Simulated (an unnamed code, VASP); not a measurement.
Given: the input of a run of VASP 6.6.1 on LaMnIn.

File INCAR:

```
SYSTEM = LaMnIn
  PREC = Accurate
  ENCUT = 520
  EDIFF = 1E-7
  ISMEAR = -1
  SIGMA = 0.05
  LREAL = .False.
  LASPH = .True.
  NELM = 100
  ALGO = Normal
  ISIF = 2
  LWAVE = .False.
  LCHARG = .False.
  ISPIN = 2
  MAGMOM = 0 0 4
  LORBIT = 11
  LMAXMIX = 6
  GGA = PE
  NBANDS = 30
```

Contents of KPOINTS:

```
regular mesh
0
Gamma
  7 7 7
  0 0 0
```

File POSCAR:

```
LaMnIn
1.0
    4.5933407550      0.0000000000      0.0000000000
   -2.2966703775      3.9779497821      0.0000000000
    0.0000000000      0.0000000000      4.0965590000
La In Mn
1 1 1
Direct
   -0.0024220000     -0.0005030000      0.0026030000
    0.3322760000      0.6654120000      0.5078990000
    0.6737150000      0.3373120000      0.4979460000
```

Potentials or basis: VASP PAW PBE potentials, release 64 (La, In_d, Mn_pv).

The run is started by

```bash
$ cat potpaw_PBE.64/La/POTCAR potpaw_PBE.64/In_d/POTCAR potpaw_PBE.64/Mn_pv/POTCAR > POTCAR
$ mpirun -np 1 vasp_std > vasp.out
```

Problem. Set up the same calculation for the unnamed code. Potentials there: unnamed-code PAW.

Solution. As run (the cutoff follows the program's own potentials):

The input input.yaml:

```yaml
crystal:
  lattice:
    - [4.593340755, 0.0, 0.0]
    - [-2.2966703775, 3.9779497821, 0.0]
    - [0.0, 0.0, 4.096559]
  atoms:
    - { symbol: La, position: [-0.002422, -0.000503, 0.002603] }
    - { symbol: In, position: [0.332276, 0.665412, 0.507899] }
    - { symbol: Mn, position: [0.673715, 0.337312, 0.497946], spin: 4.0 }
hamiltonian:
  xc: pbe
  pseudopotentials: { kind: paw }
magnetization:
  spin_polarized: true
kpoints:
  mp_grid: { grid: [7, 7, 7] }
scf:
  occupations: { method: fermi_dirac, width: 0.05 }
output:
  forces: true
  stress: true
  eigenvalues: true
```

Potentials or basis: unnamed-code PAW.

Run with:

```sh
$ dft run input.yaml --threads 2 --pin off --max-ram 5120MiB --backend cpu --events-out ev --progress --plain --runs-dir out
```

Both were run:

|  | VASP | unnamed code | unnamed code less VASP |
| --- | --- | --- | --- |
| gap on the k mesh at the Fermi level (eV) | none | none | - |
| pressure (GPa) | 5.0 | 5.0 | +0.04 |
| largest component of the traceless stress (GPa) | 2.70 | 2.70 | +0.002 |
| rms of the force components (eV/Å) | 0.106 | 0.106 | -0.0001 |
| net moment per atom (μB) | 1.06 | 1.06 | +0.001 |
| size of the moment on the site where the two differ most (μB) | 0.10 | 0.05 | -0.049 |

Site moments also hang on the region over which each program counts them. Atom by atom the forces differ by 0.000 eV/Å (rms over components). A gap of «none» marks a metal or a gap that the smearing closes. The two sets of potentials don't hold the same shells in valence.

Spin-orbit coupling is left out, which matters for the levels of La.

How long it took:

- unnamed code: 46 s of wall time on 2 threads of an Arm Neoverse V2, started by `dft run input.yaml --threads 2 --pin off --max-ram 5120MiB --backend cpu --events-out ev --progress --plain --runs-dir out`.

Each time is that of a single run on a shared host, so it is rough. A time includes anything else that the run computed. The unnamed code was a development build. These times show the scale of the cost.
